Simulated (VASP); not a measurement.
# Quasiparticle energies of BN in VASP

How does the gap of BN change from the starting functional to GW? The cell has space group P6_3/mmc. The start is a cell from a database of measured crystal structures.

Program: VASP 6.6.1. Level of theory: PBE; plane waves and PAW (B_GW, N_GW), in the first sound run; inputs show where later runs differ. Results are calculated unless marked as measured.

### Step 1. The structure

It takes space group P6_3/mmc (No. 194, hexagonal). Conventional cell: a = 2.504 Å, b = 2.504 Å, c = 6.661 Å, α = 90.00°, β = 90.00°, γ = 120.00°. Nearest to B lie 3 N at 1.45 Å. Nearest to N lie 3 B at 1.45 Å. Farther neighbours and most contacts between anions are not listed.

Coordinates:

```
B N
1.0
     2.50399    0.00000    0.00000
    -1.25199    2.16852    0.00000
     0.00000    0.00000    6.66120
B N
2 2
Direct
  0.33333 0.66667 0.25000
  0.66667 0.33333 0.75000
  0.33333 0.66667 0.75000
  0.66667 0.33333 0.25000
```

### Step 2. Ground state, k-mesh 3×3×2

The orbitals come from a self-consistent PBE run with a tight EDIFF and a narrow smearing. KPOINTS_OPT adds the bands along a path, which shows whether the mesh holds the band edges.

Input file INCAR:

```
SYSTEM = BN
PREC = Accurate
ENCUT = 450
EDIFF = 1E-08
NELM = 100
ISMEAR = 0
SIGMA = 0.01
LREAL = .FALSE.
ALGO = Normal
GGA = PE
NBANDS = 14
LORBIT = 11
LWAVE = .TRUE.
LCHARG = .FALSE.
KPAR = 2
```

Input file POSCAR:

```
BN
1.0
    2.5039900000      0.0000000000      0.0000000000
   -1.2519950000      2.1685189508      0.0000000000
    0.0000000000      0.0000000000      6.6612000000
B N
2 2
Direct
    0.3333333333      0.6666666667      0.2500000000
    0.6666666667      0.3333333333      0.7500000000
    0.3333333333      0.6666666667      0.7500000000
    0.6666666667      0.3333333333      0.2500000000
```

Input file KPOINTS:

```
Automatic mesh
0
Gamma
3 3 2
0 0 0
```

Input file KPOINTS_OPT:

```
Line mode
12
Line-mode
Reciprocal
  0.00000000   0.00000000   0.00000000 GAMMA
  0.50000000   0.00000000   0.00000000 M

  0.50000000   0.00000000   0.00000000 M
  0.33333333   0.33333333   0.00000000 K

  0.33333333   0.33333333   0.00000000 K
  0.00000000   0.00000000   0.00000000 GAMMA

  0.00000000   0.00000000   0.00000000 GAMMA
  0.00000000   0.00000000   0.50000000 A

  0.00000000   0.00000000   0.50000000 A
  0.50000000   0.00000000   0.50000000 L

  0.50000000   0.00000000   0.50000000 L
  0.33333333   0.33333333   0.50000000 H

  0.33333333   0.33333333   0.50000000 H
  0.00000000   0.00000000   0.50000000 A

  0.50000000   0.00000000   0.50000000 L
  0.50000000   0.00000000   0.00000000 M

  0.33333333   0.33333333   0.00000000 K
  0.33333333   0.33333333   0.50000000 H
```

The projector-augmented-wave data sets are B_GW and N_GW (PBE family, release 64).

Command:

```console
mpirun -np 8 vasp_std
```

The log of the run:

```text
[banner, memory and clock lines left out]
running    8 mpi-ranks, on    1 nodes
 distrk:  each k-point on    4 cores,    2 groups
 distr:  one band on    1 cores,    4 groups

 POSCAR found type information on POSCAR B N
 POSCAR found :  2 types and       4 ions
|                                                                             |
|           W    W    AA    RRRRR   N    N  II  N    N   GGGG   !!!           |
|           W    W   A  A   R    R  NN   N  II  NN   N  G    G  !!!           |
|           W    W  A    A  R    R  N N  N  II  N N  N  G       !!!           |
|           W WW W  AAAAAA  RRRRR   N  N N  II  N  N N  G  GGG   !            |
|           WW  WW  A    A  R   R   N   NN  II  N   NN  G    G                |
|           W    W  A    A  R    R  N    N  II  N    N   GGGG   !!!           |
|                                                                             |
|     For optimal performance we recommend to set                             |
|       NCORE = 2 up to number-of-cores-per-socket                            |
|     NCORE specifies how many cores store one orbital (NPAR=cpu/NCORE).      |
|     This setting can greatly improve the performance of VASP for DFT.       |
|     The default, NCORE=1 might be grossly inefficient on modern             |
|     multi-core architectures or massively parallel machines. Do your        |
|     Unfortunately you need to use the default for GW and RPA                |
|     calculations (for HF NCORE is supported but not extensively tested      |
|     yet).                                                                   |
|                                                                             |

 LDA part: xc-table for (Slater+PW92), standard interpolation
|                                                                             |
|           W    W    AA    RRRRR   N    N  II  N    N   GGGG   !!!           |
|           W    W   A  A   R    R  NN   N  II  NN   N  G    G  !!!           |
|           W    W  A    A  R    R  N N  N  II  N N  N  G       !!!           |
|           W WW W  AAAAAA  RRRRR   N  N N  II  N  N N  G  GGG   !            |
|           WW  WW  A    A  R   R   N   NN  II  N   NN  G    G                |
|           W    W  A    A  R    R  N    N  II  N    N   GGGG   !!!           |
|                                                                             |
|     The number of bands has been changed from the values supplied in        |
|     The orbitals not found in the WAVECAR file will be initialized with     |
|     random numbers, which is usually adequate. For correlated               |
|     calculations, however, you should redo the groundstate calculation.     |
|     I found NBANDS = 14. Now, NBANDS = 16.                                  |
|                                                                             |

 POSCAR, INCAR and KPOINTS ok, starting setup
 FFT: planning ... GRIDC
 FFT: planning ... GRID_SOFT
 FFT: planning ... GRID
 WAVECAR not read
 entering main loop
       N       E                     dE             d eps       ncg     rms          rms(c)
DAV:   1     0.695816296632E+02    0.69582E+02   -0.74884E+03   192   0.858E+02
DAV:   2    -0.339155765383E+02   -0.10350E+03   -0.92700E+02   264   0.293E+02
DAV:   3    -0.384742962989E+02   -0.45587E+01   -0.45186E+01   280   0.574E+01
DAV:   4    -0.385364024176E+02   -0.62106E-01   -0.62099E-01   224   0.775E+00
DAV:   5    -0.385378269007E+02   -0.14245E-02   -0.14235E-02   272   0.950E-01    0.106E+01
DAV:   6    -0.353381411156E+02    0.31997E+01   -0.48749E+00   256   0.232E+01    0.374E+00
DAV:   7    -0.350375919605E+02    0.30055E+00   -0.57455E-01   288   0.668E+00    0.211E+00
DAV:   8    -0.349619453339E+02    0.75647E-01   -0.23191E-01   248   0.458E+00    0.384E-01
DAV:   9    -0.349600723973E+02    0.18729E-02   -0.21899E-02   272   0.153E+00    0.247E-01
DAV:  10    -0.349603252089E+02   -0.25281E-03   -0.16897E-03   232   0.510E-01    0.548E-02
DAV:  11    -0.349603852402E+02   -0.60031E-04   -0.39592E-04   296   0.192E-01    0.218E-02
DAV:  12    -0.349603852148E+02    0.25335E-07   -0.21116E-05   248   0.509E-02    0.317E-03
DAV:  13    -0.349603858009E+02   -0.58603E-06   -0.71000E-07   288   0.696E-03    0.193E-03
DAV:  14    -0.349603858129E+02   -0.12017E-07   -0.33812E-07   248   0.591E-03    0.154E-04
DAV:  15    -0.349603858455E+02   -0.32613E-07   -0.17292E-08   256   0.114E-03    0.276E-04
DAV:  16    -0.349603858510E+02   -0.55411E-08   -0.21043E-09   192   0.729E-04
   1 F= -.34960386E+02 E0= -.34960386E+02  d E =-.187364E-15
 Start KPOINTS_OPT (optional k-point list driver)
k-point batch [1-6\108]
       N       E                     dE             ncg
DAV:   1     0.292092780749E+03   -0.34454E+03      192
DAV:   2    -0.386419386147E+03   -0.67851E+03      312
DAV:   3    -0.412256032039E+03   -0.25837E+02      280
DAV:   4    -0.412612457222E+03   -0.35643E+00      216
DAV:   5    -0.412623640824E+03   -0.11184E-01      304
DAV:   6    -0.412623932636E+03   -0.29181E-03      256
DAV:   7    -0.412623942211E+03   -0.95754E-05      280
DAV:   8    -0.412623942784E+03   -0.57309E-06      224
DAV:   9    -0.412623942821E+03   -0.36700E-07      216
DAV:  10    -0.412623942824E+03   -0.30281E-08      184
[...]
k-point batch [103-108\108]
       N       E                     dE             ncg
DAV:   1     0.389082782771E+02   -0.47340E+04      192
DAV:   2    -0.451152314856E+03   -0.49006E+03      256
DAV:   3    -0.473952435397E+03   -0.22800E+02      280
DAV:   4    -0.474294196105E+03   -0.34176E+00      264
DAV:   5    -0.474302984234E+03   -0.87881E-02      280
DAV:   6    -0.474303319138E+03   -0.33490E-03      264
DAV:   7    -0.474303335926E+03   -0.16788E-04      296
DAV:   8    -0.474303336416E+03   -0.49050E-06      280
DAV:   9    -0.474303336445E+03   -0.28764E-07      272
DAV:  10    -0.474303336447E+03   -0.20801E-08      232
 writing wavefunctions
```

Run time: 6.6 s. Hardware: 8 MPI ranks of AMD EPYC 7R43, shared host; peak memory 0.66 GiB; 47 s of CPU time.

The logs omit lines about the potential files and the build; timing stands in the text.

OUTCAR, selected parts (step 2):

```text
ion  position               nearest neighbor table
   1  0.333  0.667  0.250-   4 1.45   4 1.45   4 1.45
   2  0.667  0.333  0.750-   3 1.45   3 1.45   3 1.45
   3  0.333  0.667  0.750-   2 1.45   2 1.45   2 1.45
   4  0.667  0.333  0.250-   1 1.45   1 1.45   1 1.45

  LATTYP: Found a hexagonal cell.
 ALAT       =     2.5039900000
 C/A-ratio  =     2.6602342661

 Subroutine GETGRP returns: Found 24 space group operations
 (whereof 12 operations were pure point group operations)

The static configuration has the point symmetry D_3d.
 The point group associated with its full space group is D_6h.

 Found      6 irreducible k-points:

   k-points           NKPTS =      6   k-points in BZ     NKDIM =      6   number of bands    NBANDS=     16

   dimension x,y,z NGX =    18 NGY =   18 NGZ =   48
   dimension x,y,z NGXF=    36 NGYF=   36 NGZF=   96

   ENCUT  =  450.0 eV  33.07 Ry    5.75 a.u.   4.33  4.33 11.52*2*pi/ulx,y,z

   NELECT =      16.0000    total number of electrons

 k-points in reciprocal lattice and weights: Automatic mesh
   0.00000000  0.00000000  0.00000000       0.056
   0.33333333  0.00000000  0.00000000       0.333
   0.33333333  0.33333333  0.00000000       0.111
   0.00000000  0.00000000  0.50000000       0.056
   0.33333333  0.00000000  0.50000000       0.333
   0.33333333  0.33333333  0.50000000       0.111

 average (electrostatic) potential at core
       1 -28.8410       2 -28.8410       3 -63.7443       4 -63.7443

 E-fermi :   2.3773

 k-point     1 :       0.0000    0.0000    0.0000
  band No.  band energies     occupation
    ...
      4      -1.7967      2.00000
      5       1.0018      2.00000
      6       1.0018      2.00000
      7       1.0354      2.00000
      8       1.0354      2.00000
      9       7.5276      0.00000
     10      12.5943      0.00000
     11      13.8593      0.00000
     12      13.8593      0.00000
     13      13.9809      0.00000
    ...

 k-point     2 :       0.3333    0.0000    0.0000
  band No.  band energies     occupation
    ...
      4      -4.4986      2.00000
      5      -1.2614      2.00000
      6      -1.2020      2.00000
      7      -1.0883      2.00000
      8       0.6235      2.00000
      9       9.2061      0.00000
     10      10.0193      0.00000
     11      10.4765      0.00000
     12      12.5487      0.00000
     13      13.7586      0.00000
    ...

 k-point     3 :       0.3333    0.3333    0.0000
  band No.  band energies     occupation
    ...
      4      -5.4963      2.00000
      5      -4.8352      2.00000
      6      -4.8352      2.00000
      7       2.2457      2.00000
      8       2.2457      2.00000
      9       7.1613      0.00000
     10       7.1613      0.00000
     11      13.0689      0.00000
     12      15.5325      0.00000
     13      15.5325      0.00000
    ...

  Total        0.0733261      0.0733261      0.0379138      0.0000000     -0.0000000      0.0000000
  in kB        3.2480357      3.2480357      1.6794221      0.0000000     -0.0000000      0.0000000
  external PRESSURE =       2.7251645 kB  Pullay stress =       0.0000000 kB

  energy-cutoff  :      450.00
  volume of cell :       36.17
      direct lattice vectors                 reciprocal lattice vectors
     2.503990000  0.000000000  0.000000000     0.399362617  0.230572115  0.000000000
    -1.251995000  2.168518951  0.000000000     0.000000000  0.461144229  0.000000000
     0.000000000  0.000000000  6.661200000     0.000000000  0.000000000  0.150123101

 POSITION                                       TOTAL-FORCE (eV/Angst)
 -----------------------------------------------------------------------------------
     -0.00000      1.44568      1.66530         0.000000      0.000000      0.000000
      1.25200      0.72284      4.99590        -0.000000     -0.000000      0.000000
     -0.00000      1.44568      4.99590         0.000000      0.000000      0.000000
      1.25200      0.72284      1.66530         0.000000      0.000000      0.000000
 -----------------------------------------------------------------------------------
    total drift:                               -0.000000      0.000000      0.000000

  FREE ENERGIE OF THE ION-ELECTRON SYSTEM (eV)
  ---------------------------------------------------
  free  energy   TOTEN  =       -34.9603858510 eV

  energy  without entropy=      -34.9603858510  energy(sigma->0) =      -34.96038585

 total charge
# of ion       s       p       d       tot
------------------------------------------
    1        0.694   1.323   0.000   2.017
    2        0.694   1.323   0.000   2.017
    3        1.179   2.737   0.000   3.916
    4        1.179   2.737   0.000   3.916
--------------------------------------------------
tot          3.745   8.121   0.000  11.866

[... 3 further parts left out ...]
```

This step gave:

| Property | Result |
| --- | --- |
| free energy (TOTEN) | -34.96 eV |
| Fermi energy | 2.377 eV |
| pressure | 0.2725 GPa |
| least gap on mesh and path | 4.209 eV |
| least direct gap on mesh and path | 4.626 eV |

The highest empty bands on the path are converged less tightly, to about 0.1 eV. The electronic bands at the labelled points (eV, zero at the valence-band top; v1 is the highest filled band, c1 the lowest empty one):

```
          point     v4     v3     v2     v1    c1     c2     c3     c4
              Γ  -1.37  -1.37  -1.33  -1.33  5.16  10.22  11.49  11.49
0.55 of the way  -4.33  -3.19  -3.13  -2.47  7.29   8.28   8.80  10.41
              M  -4.19  -4.12  -1.49  -0.48  4.21   5.57   9.47   9.89
0.45 of the way  -5.35  -5.28  -1.12  -0.26  4.41   5.44  10.94  11.64
              K  -7.21  -7.21  -0.12  -0.12  4.79   4.79  10.70  13.16
0.45 of the way  -4.34  -4.29  -3.72  -1.95  7.80   7.93   8.11  12.40
              Γ  -1.37  -1.37  -1.33  -1.33  5.16  10.22  11.49  11.49
0.45 of the way  -1.36  -1.36  -1.34  -1.34  5.74   9.46  11.50  11.50
              A  -1.35  -1.35  -1.35  -1.35  7.52   7.52  11.55  11.55
0.55 of the way  -3.48  -3.48  -3.16  -3.16  7.94   7.94  10.06  10.06
              L  -4.16  -4.16  -0.97  -0.97  4.67   4.67   9.85   9.85
0.45 of the way  -5.32  -5.32  -0.65  -0.65  4.73   4.73  11.56  11.56
              H  -7.21  -7.21  -0.05  -0.05  4.58   4.58  11.92  11.92
0.45 of the way  -4.32  -4.32  -2.90  -2.90  7.56   7.56  10.91  10.91
              A  -1.35  -1.35  -1.35  -1.35  7.52   7.52  11.55  11.55
      jump to L  -4.16  -4.16  -0.97  -0.97  4.67   4.67   9.85   9.85
0.45 of the way  -4.18  -4.13  -1.31  -0.64  4.32   5.21   9.66   9.90
              M  -4.19  -4.12  -1.49  -0.48  4.21   5.57   9.47   9.89
      jump to K  -7.21  -7.21  -0.12  -0.12  4.79   4.79  10.70  13.16
0.45 of the way  -7.21  -7.21  -0.09  -0.09  4.70   4.70  10.96  13.30
              H  -7.21  -7.21  -0.05  -0.05  4.58   4.58  11.92  11.92
```

Of the projections kept (B, N), the largest for each band there; the rest of the weight can lie on other orbitals:

```csv
point,v4,v3,v2,v1,c1,c2,c3,c4
Γ,N 0.70,N 0.70,N 0.70,N 0.70,N 0.99,N 0.97,B 0.82,B 0.82
M,N 0.60,N 0.60,N 0.83,N 0.93,B 0.98,B 0.72,B 0.54,B 0.72
K,B 0.53,B 0.53,N 0.99,N 0.99,B 0.95,B 0.95,-,N 0.79
Γ,N 0.70,N 0.70,N 0.70,N 0.70,N 0.99,N 0.97,B 0.82,B 0.82
A,N 0.70,N 0.70,N 0.70,N 0.70,N 0.96,N 0.96,B 0.82,B 0.82
L,N 0.60,N 0.60,N 0.87,N 0.87,B 0.85,B 0.85,B 0.67,B 0.67
```

The electronic bands as a text plot (rows in eV, shown from -8.0 to 9.9 only):

```
    9.5 |   +    ++          +              +              +++
    8.7 |    + ++         + +     +
    8.0 |    ++            +         ++++             ++++
    7.2 |    +++          + +      ++    +           +    +
    6.5 |   +   +        ++  +    +                 +
    5.8 | ++   + +++    ++    +           +                  +
    5.0 |+      +   +++++      +++         +++++  ++       ++ ++
    4.3 |        +++++                          ++         +++  +
    3.5 |
    2.8 |
    2.0 |
    1.3 |
    0.6 |
   -0.2 |        ********                      ****          ****
   -0.9 |       *  ***  ***                ****    *       **
   -1.7 |***  ** **      * *  ********    *              ** **
   -2.4 |  ***  *           * *       **            *   **
   -3.2 |   ****          *  *          **           ****
   -3.9 |**** ****         ******     **  ***         **   ***
   -4.7 |    *    **      ***    **   **     *       * **
   -5.4 |   **      *    ** **     ***  *     *     * *  **
   -6.1 |***         *  *  *  *****            *   * *
   -6.9 |     *      ***  *              *      *** *         ***
   -7.6 |      *      ****                       * *          ***
         Γ       M    K         Γ  A        L    H        A|LM|KH
```

The cell has a gap of 4.21 eV on mesh and path.

[end of part 1 of 3]

[Lines on the potential files, build, host, timing and source positions are cut from VASP's logs without a mark.]

[Logs are printed without paths, hosts, clocks, repeated set-up lines and the standing remarks that a program may print on its own settings, such as how far it seeks lower states.]

[Hosts, paths, dates, database ids (printed as entryN), source tags and the programs' standing remarks are cut or masked in the printed files.]

[Pressures printed for these runs are not shown converged in the cutoff: they can be off by several GPa and have the wrong sign.]

[In band tables of VASP the shares of atoms and orbitals are scaled to a sum of 1 inside the atoms' spheres.]
